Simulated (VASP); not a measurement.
# Si (P6/mmm) in VASP: a series of runs

One crystal, Si, is run at these levels: PBE; tasks: single point, relaxation of cell and atoms, relaxation of shape and atoms at fixed volume.

All numbers are computed with VASP 6.6.1; they aren't measurements. Logs are shortened: lines on timing, memory, paths and dates and some standing lists are left out, and cuts for length are marked.

### 1 The structure

Symmetry: P6/mmm, No. 191, hexagonal system. The conventional cell has a = 2.613 Å, b = 2.613 Å, c = 2.476 Å, α = 90.00°, β = 90.00°, γ = 120.00°. Si (site symmetry 6/mmm) is surrounded by 8 Si at 2.48 to 2.61 Å.

This isn't the form of Si at room conditions, which is diamond.

### 2 Single point, PBE

File INCAR:

```
PREC     = Accurate       # precision mode
ENCUT    = 520            # plane-wave cutoff, eV
EDIFF    = 1E-6           # SCF threshold, eV
ISMEAR   = 0              # smearing method
SIGMA    = 0.1            # smearing width, eV
LREAL    = F              # projectors in reciprocal space
LASPH    = T              # aspherical terms in the spheres
NELM     = 100            # most SCF steps
ALGO     = Normal         # electronic algorithm
ISIF     = 2              # what is computed and relaxed
LWAVE    = F              # write WAVECAR
LCHARG   = F              # write CHGCAR
GGA      = PE             # functional
NBANDS   = 8              # bands
```

File KPOINTS:

```
Automatic mesh
0
Gamma
  18 18 16
```

File POSCAR:

```
Si
1.0
    2.6129172381      0.0000000000      0.0000000000
   -1.3064586190      2.2628527061      0.0000000000
    0.0000000000      0.0000000000      2.4764332863
Si
1
Direct
    0.0000000000      0.0000000000      0.0000000000
```

Potentials or basis: VASP PAW PBE potentials, release 64 (Si).

Command:

```console
$ cat potpaw_PBE.64/Si/POTCAR > POTCAR
$ mpirun -np 1 vasp_std > vasp.out
```

OUTCAR:

```text
PREC = Accurate
   ENCUT = 520
   EDIFF = 1E-6
   ISMEAR = 0
   LREAL = F
   LASPH = T
   NELM = 100
   ISIF = 2
   GGA = PE

 ion  position               nearest neighbor table
   1  0.000  0.000  0.000-

  LATTYP: Found a hexagonal cell.
 ALAT       =     2.6129172381
 C/A-ratio  =     0.9477656813

  Lattice vectors:

 A1 = (   2.6129172381,   0.0000000000,   0.0000000000)
 A2 = (  -1.3064586190,   2.2628527061,   0.0000000000)
 A3 = (   0.0000000000,   0.0000000000,   2.4764332863)

Analysis of symmetry for initial positions (statically):
=====================================================================
 Subroutine PRICEL returns:
 Original cell was already a primitive cell.

 Routine SETGRP: Setting up the symmetry group for a
 hexagonal supercell.

 Subroutine GETGRP returns: Found 24 space group operations
 (whereof 24 operations were pure point group operations)
 out of a pool of 24 trial point group operations.

The static configuration has the point symmetry D_6h.

Analysis of symmetry for dynamics (positions and initial velocities):
=====================================================================
 Subroutine PRICEL returns:
 Original cell was already a primitive cell.

 Routine SETGRP: Setting up the symmetry group for a
 hexagonal supercell.

 Subroutine GETGRP returns: Found 24 space group operations
 (whereof 24 operations were pure point group operations)
 out of a pool of 24 trial point group operations.

The dynamic configuration has the point symmetry D_6h.

 Subroutine INISYM returns: Found 24 space group operations
 (whereof 24 operations are pure point group operations),
 and found     1 'primitive' translations

----------------------------------------------------------------------------------------

                                     Primitive cell

  volume of cell :      14.6423

  direct lattice vectors                    reciprocal lattice vectors
     2.612917238  0.000000000  0.000000000     0.382713997  0.220960029  0.000000000
    -1.306458619  2.262852706  0.000000000     0.000000000  0.441920058  0.000000000
     0.000000000  0.000000000  2.476433286     0.000000000  0.000000000  0.403806557

  length of vectors
     2.612917238  2.612917238  2.476433286     0.441920058  0.441920058  0.403806557

  position of ions in fractional coordinates (direct lattice)
[... 73 lines left out ...]
   LSORBIT =      F    spin-orbit coupling
   LASPH  =      T    aspherical Exc in radial PAW
   ENCUT  =  520.0 eV  38.22 Ry    6.18 a.u.   4.86  4.86  4.60*2*pi/ulx,y,z
   NELM   =    100;   NELMIN=  2; NELMDL= -5     # of ELM steps
   EDIFF  = 0.1E-05   stopping-criterion for ELM
   LREAL  =      F    real-space projection
   EDIFFG = 0.1E-04   stopping-criterion for IOM
   NSW    =      0    number of steps for IOM
   IBRION =     -1    ionic relax: 0-MD 1-quasi-New 2-CG
   NFREE  =      0    steps in history (QN), initial steepest desc. (CG)
   ISIF   =      2    stress and relaxation
   ISYM   =      2    0-nonsym 1-usesym 2-fastsym
   POTIM  = 0.5000    time-step for ionic-motion
   TEBEG  =    0.0;   TEEND  =   0.0 temperature during run
   PSTRESS=    0.0 pullay stress
   NELECT =       4.0000    total number of electrons
   NUPDOWN=      -1.0000    fix difference up-down
   EMIN   =  10.00;   EMAX   =-10.00  energy-range for DOS
   EFERMI =   0.00;   METHOD = LEGACY
   ISMEAR =     0;   SIGMA  =   0.10  broadening in eV -4-tet -1-fermi 0-gaus
   EFERMI_NEDOS =   21; number of points for ismear=-14 and -15
   IALGO  =     38    algorithm
   IMIX   =      4    mixing-type and parameters
     AMIX     =   0.40;   BMIX     =  1.00
     AMIX_MAG =   1.60;   BMIX_MAG =  1.00
  volume/ion in A,a.u.               =      14.64        98.81
  Fermi-wavevector in a.u.,A,eV,Ry     =   1.062246  2.007355 15.352373  1.128368
  Thomas-Fermi vector in A             =   2.197691
   LORBIT       =      0    0 simple, 1 ext, 2 COOP (PROOUT), +10 PAW based schemes
   GGA     = PE    functional components
   LHFCALC =     F    Hartree Fock is set to
   AEXX    =    0.0000 exact exchange contribution
   IVDW    =     0    specifies the selected vdW correction
   LEPSILON=     F    determine dielectric tensor
   LRPA    =     F    only Hartree local field effects (RPA)
 non-spin polarized calculation
 Gauss-broadening in eV      SIGMA  =   0.10
  energy-cutoff  :      520.00
  volume of cell :       14.64
 maximum number of plane-waves:       411
 NGX is ok and might be reduce to    20
   NGX =  9   NGY =  9   NGZ =  9

 number of electron       4.0000000 magnetization

 Free energy of the ion-electron system (eV)
  ---------------------------------------------------
  ext. energy  EPLUGINS =         0.00000000
  ---------------------------------------------------
  free energy    TOTEN  =        -5.11213190 eV

  energy without entropy =       -5.10983672  energy(sigma->0) =       -5.11098431

 E-fermi :   9.7561     XC(G=0): -11.0756

 val. band max:        9.7465400938   @ k =   0.3889   0.0556   0.5000
 cond. band min:       9.7570596116   @ k =   0.3333   0.2222   0.5000
 fundamental gap:      0.0105195178
 Fermi energy:         9.7561110735

 k-point     1 :       0.0000    0.0000    0.0000
  band No.  band energies     occupation
      1      -4.4427      2.00000
      2      17.1457      0.00000
      3      17.5201      0.00000
      4      20.2468      0.00000
      5      20.2468      0.00000
      6      22.0777      0.00000
      7      22.0777      0.00000
      8      27.4599      0.00000
[... 243 lines left out ...]
 k-point    24 :       0.3889    0.1111    0.0000
  band No.  band energies     occupation
      1       1.2826      2.00000
      2       4.3961      2.00000
      3      11.6989      0.00000
      4      19.8634      0.00000
      5      22.1153      0.00000
      6      25.5931      0.00000
      7      26.2663      0.00000
      8      29.4901      0.00000

 [... further k-points ...]
[... 5 lines left out ...]
  --------------------------------------------------------------------------------------
  -------------------------------------------------------------------------------------
  Total        0.3087913      0.3087913      0.3084786      0.0000000      0.0000000      0.0000000
  in kB       33.7883528     33.7883528     33.7541348      0.0000000      0.0000000      0.0000000
  external PRESSURE =      33.7769468 kB  Pullay stress =       0.0000000 kB

 VOLUME and BASIS-vectors are now :
 -----------------------------------------------------------------------------
  energy-cutoff  :      520.00
  volume of cell :       14.64
      direct lattice vectors                 reciprocal lattice vectors
     2.612917238  0.000000000  0.000000000     0.382713997  0.220960029  0.000000000
    -1.306458619  2.262852706  0.000000000     0.000000000  0.441920058  0.000000000
     0.000000000  0.000000000  2.476433286     0.000000000  0.000000000  0.403806557

 POSITION                                       TOTAL-FORCE (eV/Angst)
 -----------------------------------------------------------------------------------
      0.00000      0.00000      0.00000         0.000000      0.000000      0.000000
 -----------------------------------------------------------------------------------
    total drift:                               -0.000000     -0.000000      0.000000

  FREE ENERGIE OF THE ION-ELECTRON SYSTEM (eV)
  ---------------------------------------------------
  free  energy   TOTEN  =        -5.1121318972 eV

  energy  without entropy=       -5.1098367218  energy(sigma->0) =       -5.11098431
```

OSZICAR:

```text
N       E                     dE             d eps       ncg     rms          rms(c)
DAV:   1    -0.255386702180E+01   -0.25539E+01   -0.17488E+03  5752   0.377E+02
DAV:   2    -0.510365022780E+01   -0.25498E+01   -0.24784E+01  7800   0.306E+01
DAV:   3    -0.511876810790E+01   -0.15118E-01   -0.15102E-01  6136   0.243E+00
DAV:   4    -0.511878633294E+01   -0.18225E-04   -0.18225E-04  8744   0.900E-02
DAV:   5    -0.511878634172E+01   -0.87812E-08   -0.78146E-08  6192   0.972E-04    0.300E+00
DAV:   6    -0.511479772168E+01    0.39886E-02   -0.19625E-03  6448   0.217E-01    0.172E+00
DAV:   7    -0.511214164378E+01    0.26561E-02   -0.44249E-03  6096   0.335E-01    0.164E-01
DAV:   8    -0.511213433799E+01    0.73058E-05   -0.15651E-04  7272   0.728E-02    0.320E-02
DAV:   9    -0.511213222358E+01    0.21144E-05   -0.78642E-06  7024   0.175E-02    0.771E-03
DAV:  10    -0.511213189722E+01    0.32636E-06   -0.75213E-07  4776   0.491E-03
   1 F= -.51121319E+01 E0= -.51109843E+01  d E =-.229518E-02
```

stdout:

```text
POSCAR found type information on POSCAR Si
 POSCAR found :  1 types and       1 ions
 scaLAPACK will be used
 LDA part: xc-table for (Slater+PW92), standard interpolation
 POSCAR, INCAR and KPOINTS ok, starting setup
 FFT: planning ... GRIDC
 FFT: planning ... GRID_SOFT
 FFT: planning ... GRID
 WAVECAR not read
 entering main loop
```

Run time: 12 s. Hardware: 1 thread of Intel Xeon Platinum 8488C (Sapphire Rapids), shared host; peak memory 0.14 GiB.

What came out:

| Property | Result |
| --- | --- |
| Free energy | -5.1121 eV |
| Pressure | 3.4 GPa |
| Band gap on the k mesh | none (metal or under the smearing width) |

Levels at points of the mesh, in eV from the Fermi level:
| k point | band 1 | band 2 | band 3 | band 4 | band 5 | band 6 |
| --- | --- | --- | --- | --- | --- | --- |
| (0.00, 0.00, 0.00) | -14.20 | 7.39 | 7.76 | 10.49 | 10.49 | 12.32 |
| (0.50, 0.00, 0.00) | -7.63 | -6.86 | 5.22 | 6.53 | 12.71 | 14.95 |
| (0.00, 0.00, 0.50) | -9.38 | -7.28 | 14.05 | 14.05 | 15.01 | 15.01 |
| (0.50, 0.00, 0.50) | -3.06 | -2.12 | -1.97 | 1.42 | 8.82 | 12.40 |

### 3 Single point, PBE

This run uses another cell than the first one, of 15.10 Å³/atom, 1.031 times its volume.

Changes to INCAR since step 2:

```diff
@@ -2,3 +2,3 @@
 ENCUT    = 520            # plane-wave cutoff, eV
-EDIFF    = 1E-6           # SCF threshold, eV
+EDIFF    = 1E-7           # SCF threshold, eV
 ISMEAR   = 0              # smearing method
```

KPOINTS is that of step 2.

File POSCAR:

```
Si
1.0
    2.6421154114      0.0000000000      0.0000000000
   -1.3210577057      2.2881390660      0.0000000000
    0.0000000000      0.0000000000      2.4969085588
Si
1
Direct
    0.0000000000      0.0000000000      0.0000000000
```

Potentials or basis: VASP PAW PBE potentials, release 64 (Si).

Command:

```console
$ cat potpaw_PBE.64/Si/POTCAR > POTCAR
$ mpirun -np 1 vasp_std > vasp.out
```

Wall time 15 s (1 thread of Intel Xeon Platinum 8488C (Sapphire Rapids), shared host); peak memory 0.14 GiB.

The run converged. Its results:

* Free energy: -5.1167 eV
* Pressure: -0.1 GPa
* Band gap on the k mesh: none (metal or under the smearing width)

Levels at points of the mesh, in eV from the Fermi level:
| k point | band 1 | band 2 | band 3 | band 4 | band 5 |
| --- | --- | --- | --- | --- | --- |
| (0.00, 0.00, 0.00) | -13.93 | 7.40 | 7.64 | 10.10 | 10.10 |
| (0.50, 0.00, 0.00) | -7.57 | -6.67 | 5.04 | 6.48 | 12.37 |
| (0.00, 0.00, 0.50) | -9.22 | -7.07 | 13.54 | 13.54 | 14.82 |
| (0.50, 0.00, 0.50) | -2.96 | -2.09 | -2.06 | 1.54 | 8.53 |

### 4 Relaxation of cell and atoms, PBE

File INCAR:

```
PREC = Accurate ; ENCUT = 600
EDIFF = 1E-7 ; ISMEAR = 0
SIGMA = 0.1 ; LREAL = F
LASPH = T ; NELM = 100
ALGO = Normal ; ISIF = 3
LWAVE = F ; LCHARG = F
GGA = PE ; IBRION = 2
NSW = 100 ; EDIFFG = -0.005
```

File KPOINTS:

```
regular mesh
0
Gamma
  18 18 16
```

File POSCAR:

```
Si
1.0
    2.6205428149      0.0000000000      0.0000000000
   -1.3102714075      2.2694566494      0.0000000000
    0.0000000000      0.0000000000      2.4663543900
Si
1
Direct
    0.0000000000      0.0000000000      0.0000000000
```

Command:

```console
$ cat potpaw_PBE.64/Si/POTCAR > POTCAR
$ mpirun -np 1 vasp_std > vasp.out
```

Wall time 26 s (1 thread of Intel Xeon Platinum 8488C (Sapphire Rapids), shared host); peak memory 0.15 GiB.

Results (log left out):

* Free energy: -5.1168 eV
* Relaxed volume: 15.09 Å³/atom
* Relaxed cell: a = 2.642 Å, b = 2.642 Å, c = 2.496 Å, α = 90.00°, β = 90.00°, γ = 120.00°
* Space group after relaxing (to 0.05 Å): P6/mmm (No. 191)
* Energy gained by relaxing: 4.3 meV/atom
* Ionic steps: 5
* Pressure after relaxing: 0.0 GPa
* Band gap on the k mesh: none (metal or under the smearing width)

Step by step:
```csv
step,energy change (eV),largest force (eV/Å),pressure (GPa),volume (Å³)
1,0.0000,0.0000,3.26,14.67
2,-0.0032,0.0000,-1.52,15.31
3,-0.0043,0.0000,-0.01,15.09
4,-0.0043,0.0000,-0.06,15.10
5,-0.0043,0.0000,0.02,15.09
```

Final structure:
```xyz
1
Lattice="2.6417 0.0000 0.0000 -1.3208 2.2878 0.0000 0.0000 0.0000 2.4963" Properties=species:S:1:pos:R:3 pbc="T T T"
Si    1.3208    2.2878    0.0000
```

Levels at points of the mesh, in eV from the Fermi level:
| k point | band 1 | band 2 | band 3 | band 4 | band 5 |
| --- | --- | --- | --- | --- | --- |
| (0.00, 0.00, 0.00) | -13.93 | 7.40 | 7.65 | 10.11 | 10.11 |
| (0.50, 0.00, 0.00) | -7.58 | -6.68 | 5.04 | 6.48 | 12.38 |
| (0.00, 0.00, 0.50) | -9.22 | -7.08 | 13.54 | 13.54 | 14.82 |
| (0.50, 0.00, 0.50) | -2.96 | -2.09 | -2.06 | 1.54 | 8.54 |

### 5 Relaxation of shape and atoms at fixed volume, PBE

File INCAR:

```
SYSTEM = Si
  ALGO = Normal
  EDIFF = 1E-7
  EDIFFG = -0.01
  ENCUT = 600
  GGA = PE
  IBRION = 2
  ISIF = 4
  ISMEAR = 0
  LASPH = .True.
  LCHARG = .False.
  LREAL = .False.
  LWAVE = .False.
  NELM = 60
  NSW = 50
  PREC = Accurate
  SIGMA = 0.1
```

File KPOINTS:

```
k-points
0
Gamma
  18 18 16
  0 0 0
```

File POSCAR:

```
Si
1.0
    2.6154255522      0.0000000000      0.0000000000
   -1.3077127761      2.2650249699      0.0000000000
    0.0000000000      0.0000000000      2.4716855358
Si
1
Direct
    0.0000000000      0.0000000000      0.0000000000
```

Potentials or basis: VASP PAW PBE potentials, release 64 (Si).

Command:

```console
$ cat potpaw_PBE.64/Si/POTCAR > POTCAR
$ mpirun -np 1 vasp_std > vasp.out
```

OUTCAR:

```text
SYSTEM = Si
   EDIFF = 1E-7
   EDIFFG = -0.01
   ENCUT = 600
   GGA = PE
   IBRION = 2
   ISIF = 4
   ISMEAR = 0
   LASPH = .True.
   LREAL = .False.
   NELM = 60
   NSW = 50
   PREC = Accurate

 ion  position               nearest neighbor table
   1  0.000  0.000  0.000-

  LATTYP: Found a hexagonal cell.
 ALAT       =     2.6154255522
 C/A-ratio  =     0.9450414422

  Lattice vectors:

 A1 = (   2.6154255522,   0.0000000000,   0.0000000000)
[... 439 lines left out ...]
  band No.  band energies     occupation
      1       1.2808      2.00000
      2       4.3941      2.00000
      3      11.6949      0.00000
      4      19.8591      0.00000
      5      22.1265      0.00000
      6      25.6041      0.00000

 [... further k-points ...]
[... 5 lines left out ...]
  --------------------------------------------------------------------------------------
  -------------------------------------------------------------------------------------
  Total        0.3072121      0.3072121      0.3147883      0.0000000      0.0000000      0.0000000
  in kB       33.6155533     33.6155533     34.4445577      0.0000000      0.0000000      0.0000000
  external PRESSURE =      33.8918881 kB  Pullay stress =       0.0000000 kB

 VOLUME and BASIS-vectors are now :
 -----------------------------------------------------------------------------
  energy-cutoff  :      600.00
  volume of cell :       14.64
      direct lattice vectors                 reciprocal lattice vectors
     2.613302782  0.000000000  0.000000000     0.382657535  0.220927431  0.000000000
    -1.306651391  2.263186597 -0.000000000     0.000000000  0.441854861  0.000000000
     0.000000000 -0.000000000  2.475702637     0.000000000  0.000000000  0.403925732

 POSITION                                       TOTAL-FORCE (eV/Angst)
 -----------------------------------------------------------------------------------
      2.61330      0.00000      0.00000         0.000000     -0.000000      0.000000
 -----------------------------------------------------------------------------------
    total drift:                               -0.000000      0.000000      0.000000

  FREE ENERGIE OF THE ION-ELECTRON SYSTEM (eV)
  ---------------------------------------------------
  free  energy   TOTEN  =        -5.1121986383 eV

  energy  without entropy=       -5.1098876091  energy(sigma->0) =       -5.11104312

 reached required accuracy - stopping structural energy minimisation
```

OSZICAR:

```text
N       E                     dE             d eps       ncg     rms          rms(c)
DAV:   1    -0.104992931873E+01   -0.10499E+01   -0.19782E+03  4194   0.581E+02
DAV:   2    -0.507841714347E+01   -0.40285E+01   -0.37804E+01  5436   0.458E+01
DAV:   3    -0.511891597874E+01   -0.40499E-01   -0.40311E-01  5070   0.491E+00
DAV:   4    -0.511899495997E+01   -0.78981E-04   -0.78980E-04  5634   0.231E-01
DAV:   5    -0.511899510782E+01   -0.14785E-06   -0.14844E-06  5112   0.727E-03    0.300E+00
DAV:   6    -0.511486797481E+01    0.41271E-02   -0.20660E-03  4722   0.296E-01    0.172E+00
DAV:   7    -0.511216246960E+01    0.27055E-02   -0.46593E-03  4704   0.460E-01    0.166E-01
DAV:   8    -0.511215461697E+01    0.78526E-05   -0.19072E-04  5442   0.105E-01    0.377E-02
DAV:   9    -0.511215146204E+01    0.31549E-05   -0.11021E-05  4986   0.264E-02    0.102E-02
DAV:  10    -0.511215115563E+01    0.30641E-06   -0.86197E-07  5586   0.721E-03    0.480E-04
DAV:  11    -0.511215113968E+01    0.15945E-07   -0.31986E-08  2628   0.163E-03
   1 F= -.51121511E+01 E0= -.51109656E+01  d E =-.511215E+01
       N       E                     dE             d eps       ncg     rms          rms(c)
DAV:   1    -0.511225411891E+01   -0.10296E-03   -0.28106E-03  4914   0.300E-01    0.347E-02
DAV:   2    -0.511221454584E+01    0.39573E-04   -0.75169E-05  4692   0.669E-02    0.178E-02
DAV:   3    -0.511219850080E+01    0.16045E-04   -0.45284E-05  4956   0.370E-02    0.160E-03
DAV:   4    -0.511219865129E+01   -0.15049E-06   -0.17023E-06  4506   0.119E-02    0.144E-03
DAV:   5    -0.511219863830E+01    0.12992E-07   -0.73521E-09  2748   0.925E-04
   2 F= -.51121986E+01 E0= -.51110431E+01  d E =-.474986E-04
```

CONTCAR:

```text
Si
   1.00000000000000
     2.6133027821705905    0.0000000000000000    0.0000000000000000
    -1.3066513910852953    2.2631865971278025   -0.0000000000000000
     0.0000000000000000   -0.0000000000000000    2.4757026370665502
  Si
     1
Direct
     1.0000000000000000    0.0000000000000000    0.0000000000000000

  0.00000000E+00  0.00000000E+00  0.00000000E+00
```

Run time: 15 s. Hardware: 1 thread of Intel Xeon Platinum 8488C (Sapphire Rapids), shared host; peak memory 0.15 GiB.

What came out:

```
Free energy               : -5.1122 eV
Energy gained by relaxing : 0.0 meV/atom
Ionic steps               : 2
Pressure after relaxing   : 3.4 GPa
Band gap on the k mesh    : none (metal or under the smearing width)
```

Stress tensor (GPa, compression positive):
```
3.36 0.00 0.00
0.00 3.36 0.00
0.00 0.00 3.44
```

Final structure:
```
CELL_PARAMETERS angstrom
2.61330 0.00000 0.00000
-1.30665 2.26319 0.00000
0.00000 0.00000 2.47570
ATOMIC_POSITIONS crystal
Si 0.00000 0.00000 0.00000
```

### 6 Summary

```csv
task,cell,cutoff (eV),gap on the mesh (eV),pressure (GPa)
single point,"P6/mmm, 14.64 Å³/atom",520,none,3.4
single point,"P6/mmm, 15.1 Å³/atom",520,none,-0.1
relaxation of cell and atoms,relaxed,600,none,0.0
relaxation of shape and atoms at fixed volume,relaxed at fixed volume,600,none,3.4
```

Alike in all rows: level PBE; potentials or basis VASP PAW PBE potentials, release 64 (Si); no spin polarisation; k mesh 18 × 18 × 16; smearing gaussian 0.1 eV.

Total energies depend on the potentials used, so only differences within one code and one set of settings carry meaning.
